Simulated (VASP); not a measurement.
# AsRu under strain, part 3 of 4

How does the pressure of AsRu answer to a change of volume? The bands are shown for each cell. All runs use PBEsol. Left out of this account: at least 1 further run (fields: a reference on another mesh). The start is a computed cell from the Materials Project.

VASP 6.6.1; PBEsol; plane waves and PAW (As, Ru_pv).

Still holding for the runs below: Spin-orbit coupling is off here; it would split degenerate levels.

So far, pressure (GPa): step 2 (bands, cell as listed) -4.13; step 3 (cell volume +4.0 %) -11.2; step 4 (cell volume +8.0 %) -16.8.

## 5. Bands, sheared, principal strains -2.5, +0.8, +1.7 %

The first cell is sheared at its own volume, which lowers its symmetry.

Contents of INCAR:

```
SYSTEM = AsRu
PREC = Accurate
ENCUT = 400
EDIFF = 1E-06
NELM = 100
ISMEAR = -1
SIGMA = 0.05
LREAL = .FALSE.
ALGO = Normal
GGA = PS
NBANDS = 59
LASPH = .TRUE.
LORBIT = 11
LWAVE = .FALSE.
LCHARG = .FALSE.
KPAR = 8
```

Contents of POSCAR:

```
AsRu
1.0
    5.7991980000      0.0519390000      0.0373580000
    0.0302920000      3.3398810000     -0.0500970000
    0.0415110000     -0.0954460000      6.3020320000
As Ru
4 4
Direct
    0.6962201500      0.2500000000      0.0699048100
    0.3037798500      0.7500000000      0.9300951900
    0.1962201500      0.2500000000      0.4300951900
    0.8037798500      0.7500000000      0.5699048100
    0.4945708900      0.2500000000      0.7044635600
    0.5054291100      0.7500000000      0.2955364400
    0.9945708900      0.2500000000      0.7955364400
    0.0054291100      0.7500000000      0.2044635600
```

Contents of KPOINTS:

```
Automatic mesh
0
Gamma
5 9 5
0 0 0
```

Contents of KPOINTS_OPT:

```
Line mode
12
Line-mode
Reciprocal
  0.00000000   0.00000000  -0.50000000 X
  0.00000000   0.00000000   0.00000000 GAMMA

  0.00000000   0.00000000   0.00000000 GAMMA
 -0.50000000   0.00000000   0.00000000 Y

 -0.50000000   0.00000000  -0.50000000 L
  0.00000000   0.00000000   0.00000000 GAMMA

  0.00000000   0.00000000   0.00000000 GAMMA
  0.50000000   0.50000000   0.00000000 Z

  0.50000000   0.50000000  -0.50000000 N
  0.00000000   0.00000000   0.00000000 GAMMA

  0.00000000   0.00000000   0.00000000 GAMMA
  0.00000000   0.50000000   0.00000000 M

  0.00000000   0.50000000  -0.50000000 R
  0.00000000   0.00000000   0.00000000 GAMMA
```

The projector-augmented-wave data sets are As and Ru_pv (PBE family, release 64).

Run with:

```sh
> mpirun -np 8 vasp_std
```

What it wrote:

```text
[... set-up lines as in an earlier step ...]
 entering main loop
       N       E                     dE             d eps       ncg     rms          rms(c)
DAV:   1     0.667331638388E+03    0.66733E+03   -0.35986E+04 14430   0.106E+03
DAV:   2    -0.350465036204E+02   -0.70238E+03   -0.66882E+03 14586   0.350E+02
DAV:   3    -0.646261244135E+02   -0.29580E+02   -0.28906E+02 15256   0.719E+01
DAV:   4    -0.650149021610E+02   -0.38878E+00   -0.38801E+00 15177   0.744E+00
DAV:   5    -0.650251023111E+02   -0.10200E-01   -0.10199E-01 18127   0.113E+00    0.269E+01
DAV:   6    -0.636488748492E+02    0.13762E+01   -0.63445E+00 14459   0.151E+01    0.855E+00
DAV:   7    -0.635173111948E+02    0.13156E+00   -0.26647E+00 14061   0.859E+00    0.858E+00
DAV:   8    -0.637249256361E+02   -0.20761E+00   -0.66595E+00 14428   0.825E+00    0.789E+00
DAV:   9    -0.632065198455E+02    0.51841E+00   -0.15282E+00 14412   0.501E+00    0.552E-01
DAV:  10    -0.632033638747E+02    0.31560E-02   -0.23374E-02 15553   0.660E-01    0.375E-01
DAV:  11    -0.632031006688E+02    0.26321E-03   -0.25223E-03 15736   0.267E-01    0.170E-01
DAV:  12    -0.632030632441E+02    0.37425E-04   -0.25505E-04 15726   0.869E-02    0.333E-02
DAV:  13    -0.632030583804E+02    0.48637E-05   -0.44540E-05 16458   0.262E-02    0.111E-02
DAV:  14    -0.632030572932E+02    0.10872E-05   -0.33651E-06 13636   0.751E-03    0.587E-03
DAV:  15    -0.632030568983E+02    0.39486E-06   -0.54490E-07  8163   0.372E-03
   1 F= -.63203057E+02 E0= -.63178522E+02  d E =-.490689E-01
 Start KPOINTS_OPT (optional k-point list driver)
k-point batch [1-84\84]
       N       E                     dE             ncg
DAV:   1     0.233108304295E+05   -0.57529E+05    10712
DAV:   2    -0.362059415638E+05   -0.59517E+05    10868
DAV:   3    -0.386244055265E+05   -0.24185E+04    11478
DAV:   4    -0.386579717389E+05   -0.33566E+02    11520
DAV:   5    -0.386589826519E+05   -0.10109E+01    14121
DAV:   6    -0.386590140043E+05   -0.31352E-01    12338
DAV:   7    -0.386590143820E+05   -0.37770E-03    13343
DAV:   8    -0.386590143885E+05   -0.65200E-05     7738
DAV:   9    -0.386590143891E+05   -0.55671E-06     7311
```

Wall time 3 min (8 MPI ranks of AMD EPYC 7R13 (Zen 3), shared host); peak memory 5.7 GiB.

OUTCAR, selected parts (step 5):

```text
   k-points           NKPTS =    113   k-points in BZ     NKDIM =    113   number of bands    NBANDS=     59

   ENCUT  =  400.0 eV  29.40 Ry    5.42 a.u.   9.46  5.45 10.28*2*pi/ulx,y,z

   NELECT =      76.0000    total number of electrons

 E-fermi :   9.7303

 k-point     1 :       0.0000    0.0000    0.0000
  band No.  band energies     occupation
    ...
     35       8.8263      2.00000
     36       8.9312      2.00000
     37       9.1041      1.99999
     38       9.2603      1.99983
     39       9.4263      1.99543
     40      10.3797      0.00000
     41      10.9402      0.00000
     42      11.8634      0.00000
     43      12.1319      0.00000
     44      12.2555      0.00000
    ...

  Total       -4.9611199     -2.7926588     -1.1628330     -1.4569775      2.7899570     -0.9029790
  in kB      -65.1424273    -36.6692555    -15.2686829    -19.1309724     36.6337788    -11.8566456
  external PRESSURE =     -39.0267886 kB  Pullay stress =       0.0000000 kB

 POSITION                                       TOTAL-FORCE (eV/Angst)
 -----------------------------------------------------------------------------------
      4.04799      0.86446      0.45403         0.002375     -0.328763     -0.062129
      1.82301      2.43191      5.83527        -0.002375      0.328763      0.062129
      1.16335      0.80411      2.70528         0.072227      0.166307      0.025974
      4.70765      2.49226      3.58401        -0.072227     -0.166307     -0.025974
      2.90493      0.79342      4.44550         0.125320     -0.197587     -0.223270
      2.96607      2.50295      1.84379        -0.125320      0.197587      0.223270
      5.80831      0.81070      5.03813         0.163974      0.057146      0.072422
      0.06269      2.48568      1.25117        -0.163974     -0.057146     -0.072422
 -----------------------------------------------------------------------------------
    total drift:                               -0.000000     -0.000000     -0.000000

  FREE ENERGIE OF THE ION-ELECTRON SYSTEM (eV)
  ---------------------------------------------------
  free  energy   TOTEN  =       -63.2030568983 eV

  energy  without entropy=      -63.1539880045  energy(sigma->0) =      -63.17852245

[... 1 part as in an earlier step ...]

[... 14 further parts left out ...]
```

The path and its labels are those of the sheared lattice, so a letter need not mean the same point as in the unstrained cell.

This step gave:

```
SCF cycles              : 15
irreducible k-points    : 113
symmetry operations     : 2
free energy (TOTEN)     : -63.2031 eV
energy at zero smearing : -63.1785 eV
Fermi energy            : 9.730 eV
pressure                : -3.903 GPa
```

The electronic bands at the labelled points (eV, zero at the Fermi level; # counts the bands kept in this run):

```tsv
point	#19	#20	#21	#22	#23	#24	#25	#26
X	-1.21	-1.18	-0.66	-0.64	1.35	1.36	1.74	1.78
0.55 of the way	-1.32	-0.83	-0.65	-0.52	0.51	0.70	1.44	1.93
Γ	-0.90	-0.80	-0.63	-0.47	-0.30	0.65	1.21	2.13
0.55 of the way	-1.09	-0.75	-0.55	-0.35	0.46	0.78	0.79	2.31
Y	-0.81	-0.77	-0.64	-0.63	0.29	0.38	2.30	2.33
jump to L	-1.10	-1.08	-0.43	-0.39	1.23	1.30	1.34	1.39
0.55 of the way	-1.03	-0.89	-0.62	-0.47	0.57	1.09	1.29	2.01
Γ	-0.90	-0.80	-0.63	-0.47	-0.30	0.65	1.21	2.13
0.55 of the way	-1.27	-0.70	-0.19	-0.04	0.16	0.78	1.50	1.66
Z	-0.46	-0.37	-0.03	0.00	0.03	0.04	1.45	1.56
jump to N	-0.81	-0.81	-0.08	-0.03	0.02	0.03	2.36	2.36
0.45 of the way	-0.96	-0.78	-0.42	-0.21	0.40	0.97	1.05	1.52
Γ	-0.90	-0.80	-0.63	-0.47	-0.30	0.65	1.21	2.13
0.45 of the way	-0.99	-0.92	-0.44	-0.26	-0.09	0.96	1.63	1.92
M	-0.81	-0.77	-0.10	-0.10	0.16	0.16	1.40	1.41
jump to R	-0.94	-0.92	-0.07	-0.03	0.00	0.04	1.25	1.29
0.45 of the way	-0.97	-0.91	-0.40	-0.24	0.05	1.06	1.08	1.89
Γ	-0.90	-0.80	-0.63	-0.47	-0.30	0.65	1.21	2.13
```

Of the projections kept (As, Ru), the largest for each band there, as a share of the weight inside these atoms' spheres; weight between the spheres isn't counted:

```tsv
point	#19	#20	#21	#22	#23	#24	#25	#26
X	Ru 0.89	Ru 0.88	Ru 0.99	Ru 0.99	Ru 0.86	Ru 0.88	Ru 0.59	Ru 0.56
Γ	Ru 0.90	Ru 0.97	Ru 0.52	Ru 0.93	Ru 0.93	Ru 0.91	Ru 0.56	Ru 0.80
Y	Ru 0.93	Ru 0.95	Ru 0.98	Ru 0.97	Ru 0.67	Ru 0.69	Ru 0.55	Ru 0.55
L	Ru 0.96	Ru 0.96	Ru 0.87	Ru 0.86	Ru 0.77	Ru 0.77	Ru 0.52	Ru 0.53
Γ	Ru 0.90	Ru 0.97	Ru 0.52	Ru 0.93	Ru 0.93	Ru 0.91	Ru 0.56	Ru 0.80
Z	Ru 0.91	Ru 0.90	Ru 0.96	Ru 0.96	Ru 0.96	Ru 0.96	Ru 0.80	Ru 0.80
```

Force by atom:

```tsv
atom	x (eV/Å)	y (eV/Å)	z (eV/Å)	size
As1	0.002	-0.329	-0.062	0.335
As2	-0.002	0.329	0.062	0.335
As3	0.072	0.166	0.026	0.183
As4	-0.072	-0.166	-0.026	0.183
Ru5	0.125	-0.198	-0.223	0.323
Ru6	-0.125	0.198	0.223	0.323
Ru7	0.164	0.057	0.072	0.188
Ru8	-0.164	-0.057	-0.072	0.188
```

 The pressure is -3.90 GPa, and the symmetry operations fall from 8 to 2.

## 6. Bands, volume times 0.96

The cell is compressed evenly, with fractional positions held.

INCAR is that of step 5.

POSCAR, as its differences from that of step 5:

```diff
@@ -2,5 +2,5 @@
 1.0
-    5.7991980000      0.0519390000      0.0373580000
-    0.0302920000      3.3398810000     -0.0500970000
-    0.0415110000     -0.0954460000      6.3020320000
+    5.6540411557      0.0000000000      0.0000000000
+    0.0000000000      3.2975999637      0.0000000000
+    0.0000000000      0.0000000000      6.2826169778
 As Ru
```

KPOINTS is that of step 5.

Contents of KPOINTS_OPT:

```
Line mode
12
Line-mode
Reciprocal
  0.00000000   0.00000000   0.00000000 GAMMA
  0.00000000  -0.50000000   0.00000000 X

  0.00000000  -0.50000000   0.00000000 X
 -0.50000000  -0.50000000   0.00000000 S

 -0.50000000  -0.50000000   0.00000000 S
 -0.50000000   0.00000000   0.00000000 Y

 -0.50000000   0.00000000   0.00000000 Y
  0.00000000   0.00000000   0.00000000 GAMMA

  0.00000000   0.00000000   0.00000000 GAMMA
  0.00000000   0.00000000  -0.50000000 Z

  0.00000000   0.00000000  -0.50000000 Z
  0.00000000  -0.50000000  -0.50000000 U

  0.00000000  -0.50000000  -0.50000000 U
 -0.50000000  -0.50000000  -0.50000000 R

 -0.50000000  -0.50000000  -0.50000000 R
 -0.50000000   0.00000000  -0.50000000 T

 -0.50000000   0.00000000  -0.50000000 T
  0.00000000   0.00000000  -0.50000000 Z

 -0.50000000   0.00000000   0.00000000 Y
 -0.50000000   0.00000000  -0.50000000 T

  0.00000000  -0.50000000  -0.50000000 U
  0.00000000  -0.50000000   0.00000000 X

 -0.50000000  -0.50000000   0.00000000 S
 -0.50000000  -0.50000000  -0.50000000 R
```

Run with:

```sh
> mpirun -np 8 vasp_std
```

What it wrote:

```text
[... set-up lines as in an earlier step ...]
 entering main loop
       N       E                     dE             d eps       ncg     rms          rms(c)
DAV:   1     0.678336839313E+03    0.67834E+03   -0.35885E+04  5646   0.106E+03
DAV:   2    -0.353598015078E+02   -0.71370E+03   -0.68034E+03  5821   0.354E+02
DAV:   3    -0.646629764631E+02   -0.29303E+02   -0.28706E+02  6122   0.727E+01
DAV:   4    -0.650308184495E+02   -0.36784E+00   -0.36716E+00  6036   0.737E+00
DAV:   5    -0.650406408836E+02   -0.98224E-02   -0.98209E-02  7141   0.112E+00    0.297E+01
DAV:   6    -0.636536291768E+02    0.13870E+01   -0.56138E+00  5807   0.145E+01    0.969E+00
DAV:   7    -0.633870204591E+02    0.26661E+00   -0.98715E-01  5613   0.642E+00    0.792E+00
DAV:   8    -0.632705575277E+02    0.11646E+00   -0.29742E-01  5953   0.309E+00    0.662E-01
DAV:   9    -0.632699322067E+02    0.62532E-03   -0.72974E-03  6450   0.351E-01    0.425E-01
DAV:  10    -0.632696074483E+02    0.32476E-03   -0.17304E-03  5865   0.234E-01    0.105E-01
DAV:  11    -0.632695316171E+02    0.75831E-04   -0.23122E-04  6088   0.778E-02    0.334E-02
DAV:  12    -0.632695331555E+02   -0.15384E-05   -0.25092E-05  6428   0.196E-02    0.739E-03
DAV:  13    -0.632695318718E+02    0.12837E-05   -0.33153E-06  5539   0.955E-03    0.362E-03
DAV:  14    -0.632695315992E+02    0.27257E-06   -0.16275E-07  3316   0.196E-03
   1 F= -.63269532E+02 E0= -.63246900E+02  d E =-.452635E-01
 Start KPOINTS_OPT (optional k-point list driver)
k-point batch [1-45\144]
       N       E                     dE             ncg
DAV:   1     0.117884756849E+05   -0.54720E+05     5710
DAV:   2    -0.201989085102E+05   -0.31987E+05     5828
DAV:   3    -0.214949518489E+05   -0.12960E+04     6154
DAV:   4    -0.215123057906E+05   -0.17354E+02     6131
DAV:   5    -0.215127990065E+05   -0.49322E+00     7432
DAV:   6    -0.215128175857E+05   -0.18579E-01     6659
DAV:   7    -0.215128177669E+05   -0.18117E-03     6882
DAV:   8    -0.215128177709E+05   -0.39989E-05     4084
DAV:   9    -0.215128177712E+05   -0.36626E-06     3848
[...]
k-point batch [136-144\144]
       N       E                     dE             ncg
DAV:   1     0.575849260530E+05   -0.19484E+05     1142
DAV:   2     0.511848370495E+05   -0.64001E+04     1161
DAV:   3     0.509259371420E+05   -0.25890E+03     1201
DAV:   4     0.509228306701E+05   -0.31065E+01     1256
DAV:   5     0.509227591103E+05   -0.71560E-01     1471
DAV:   6     0.509227574700E+05   -0.16403E-02     1332
DAV:   7     0.509227574597E+05   -0.10303E-04     1326
DAV:   8     0.509227574596E+05   -0.96108E-07      772
```

The job ended after 2.4 min (8 MPI ranks; peak memory 3.1 GiB).

OUTCAR, selected parts (step 6):

```text
   ENCUT  =  400.0 eV  29.40 Ry    5.42 a.u.   9.22  5.38 10.25*2*pi/ulx,y,z

   NELECT =      76.0000    total number of electrons

 E-fermi :  10.3515

 k-point     1 :       0.0000    0.0000    0.0000
  band No.  band energies     occupation
    ...
     35       9.3969      2.00000
     36       9.4432      2.00000
     37       9.6262      2.00000
     38       9.9162      1.99967
     39      10.0261      1.99702
     40      11.1563      0.00000
     41      11.7564      0.00000
     42      12.6436      0.00000
     43      12.8862      0.00000
     44      13.0911      0.00000
    ...

  Total        3.5365871      2.7919732      4.4641969     -0.0000000      0.0000000      0.0000000
  in kB       48.3723767     38.1877708     61.0599439     -0.0000000      0.0000000      0.0000000
  external PRESSURE =      49.2066971 kB  Pullay stress =       0.0000000 kB

 POSITION                                       TOTAL-FORCE (eV/Angst)
 -----------------------------------------------------------------------------------
      3.93646      0.82440      0.43919        -0.050872     -0.000000     -0.088634
      1.71758      2.47320      5.84343         0.050872     -0.000000      0.088634
      1.10944      0.82440      2.70212        -0.050872     -0.000000      0.088634
      4.54460      2.47320      3.58049         0.050872     -0.000000     -0.088634
      2.79632      0.82440      4.42587         0.227604      0.000000     -0.211553
      2.85772      2.47320      1.85674        -0.227604      0.000000      0.211553
      5.62334      0.82440      4.99805         0.227604      0.000000      0.211553
      0.03070      2.47320      1.28457        -0.227604     -0.000000     -0.211553
 -----------------------------------------------------------------------------------
    total drift:                               -0.000000     -0.000000     -0.000000

  FREE ENERGIE OF THE ION-ELECTRON SYSTEM (eV)
  ---------------------------------------------------
  free  energy   TOTEN  =       -63.2695315992 eV

  energy  without entropy=      -63.2242680660  energy(sigma->0) =      -63.24689983

[... 5 parts as in an earlier step ...]

[... 11 further parts left out ...]
```

This step gave:

```yaml
scf_cycles: 14
irreducible_k_points: 45
symmetry_operations: 8
free_energy_toten: -63.2695 eV
energy_at_zero_smearing: -63.2469 eV
fermi_energy: 10.35 eV
pressure: 4.921 GPa
```

The electronic bands at the labelled points (eV, zero at the Fermi level; # counts the bands kept in this run):

```tsv
point	#19	#20	#21	#22	#23	#24	#25	#26
Γ	-0.95	-0.91	-0.73	-0.44	-0.33	0.80	1.40	2.29
0.55 of the way	-1.12	-0.97	-0.43	-0.27	0.00	1.18	1.81	1.85
X	-0.89	-0.89	-0.13	-0.13	0.18	0.18	1.52	1.52
0.55 of the way	-0.48	-0.48	-0.09	-0.09	0.07	0.07	1.48	1.48
S	-0.46	-0.46	0.00	0.00	0.00	0.00	1.61	1.61
0.45 of the way	-0.89	-0.89	-0.08	-0.08	0.58	0.58	1.49	1.49
Y	-0.82	-0.82	-0.70	-0.70	0.50	0.50	2.41	2.41
0.45 of the way	-1.17	-0.84	-0.57	-0.35	0.64	0.81	0.94	2.53
Γ	-0.95	-0.91	-0.73	-0.44	-0.33	0.80	1.40	2.29
0.45 of the way	-1.44	-0.86	-0.67	-0.51	0.48	0.85	1.63	2.12
Z	-1.24	-1.24	-0.65	-0.65	1.50	1.50	1.94	1.94
0.55 of the way	-1.00	-1.00	-0.54	-0.54	0.79	0.79	1.63	1.63
U	-0.96	-0.96	-0.03	-0.03	0.00	0.00	1.33	1.33
0.45 of the way	-0.86	-0.86	-0.03	-0.03	0.02	0.02	1.55	1.55
R	-0.92	-0.92	-0.01	-0.01	-0.01	-0.01	2.55	2.55
0.45 of the way	-0.97	-0.97	-0.20	-0.20	0.68	0.68	1.33	1.33
T	-1.16	-1.16	-0.41	-0.41	1.39	1.39	1.54	1.54
0.55 of the way	-0.82	-0.82	-0.73	-0.73	1.24	1.24	2.03	2.03
Z	-1.24	-1.24	-0.65	-0.65	1.50	1.50	1.94	1.94
jump to Y	-0.82	-0.82	-0.70	-0.70	0.50	0.50	2.41	2.41
0.45 of the way	-0.91	-0.91	-0.67	-0.67	0.77	0.77	2.22	2.22
T	-1.16	-1.16	-0.41	-0.41	1.39	1.39	1.54	1.54
jump to U	-0.96	-0.96	-0.03	-0.03	0.00	0.00	1.33	1.33
0.55 of the way	-0.98	-0.98	-0.09	-0.09	0.11	0.11	1.32	1.32
X	-0.89	-0.89	-0.13	-0.13	0.18	0.18	1.52	1.52
jump to S	-0.46	-0.46	0.00	0.00	0.00	0.00	1.61	1.61
```

Of the projections kept (As, Ru), the largest for each band there, as a share of the weight inside these atoms' spheres; weight between the spheres isn't counted:

```tsv
point	#19	#20	#21	#22	#23	#24	#25	#26
Γ	Ru 0.90	Ru 0.98	As 0.54	Ru 0.96	Ru 0.93	Ru 0.90	Ru 0.53	Ru 0.76
X	Ru 0.88	Ru 0.88	Ru 0.96	Ru 0.96	Ru 0.98	Ru 0.98	Ru 0.92	Ru 0.92
S	Ru 0.91	Ru 0.91	Ru 0.96	Ru 0.96	Ru 0.96	Ru 0.96	Ru 0.78	Ru 0.78
Y	Ru 0.94	Ru 0.94	Ru 0.98	Ru 0.98	Ru 0.65	Ru 0.65	Ru 0.54	Ru 0.54
Γ	Ru 0.90	Ru 0.98	As 0.54	Ru 0.96	Ru 0.93	Ru 0.90	Ru 0.53	Ru 0.76
Z	Ru 0.88	Ru 0.88	Ru 0.98	Ru 0.98	Ru 0.85	Ru 0.85	Ru 0.57	Ru 0.57
```

Force by atom:

```tsv
atom	x (eV/Å)	y (eV/Å)	z (eV/Å)	size
As1	-0.051	0.000	-0.089	0.102
As2	0.051	0.000	0.089	0.102
As3	-0.051	0.000	0.089	0.102
As4	0.051	0.000	-0.089	0.102
Ru5	0.228	0.000	-0.212	0.311
Ru6	-0.228	0.000	0.212	0.311
Ru7	0.228	0.000	0.212	0.311
Ru8	-0.228	0.000	-0.212	0.311
```

 The pressure is 4.92 GPa.

For the pressure, step 2 gave -4.13 GPa; this run, with cell volume -4.0 %, gives 4.92 GPa.

(Part 3 of 4 ends here.)

[Lines on the potential files, build, host, timing and source positions are cut from VASP's logs without a mark.]

[Logs are printed without paths, hosts, clocks, repeated set-up lines and the standing remarks that a program may print on its own settings, such as how far it seeks lower states.]

[Hosts, paths, dates, database ids (printed as entryN), source tags and the programs' standing remarks are cut or masked in the printed files.]

[A measured line is paired with the nearest computed mode of its activity, which favours agreement.]

[In band tables of VASP the shares of atoms and orbitals are scaled to a sum of 1 inside the atoms' spheres.]
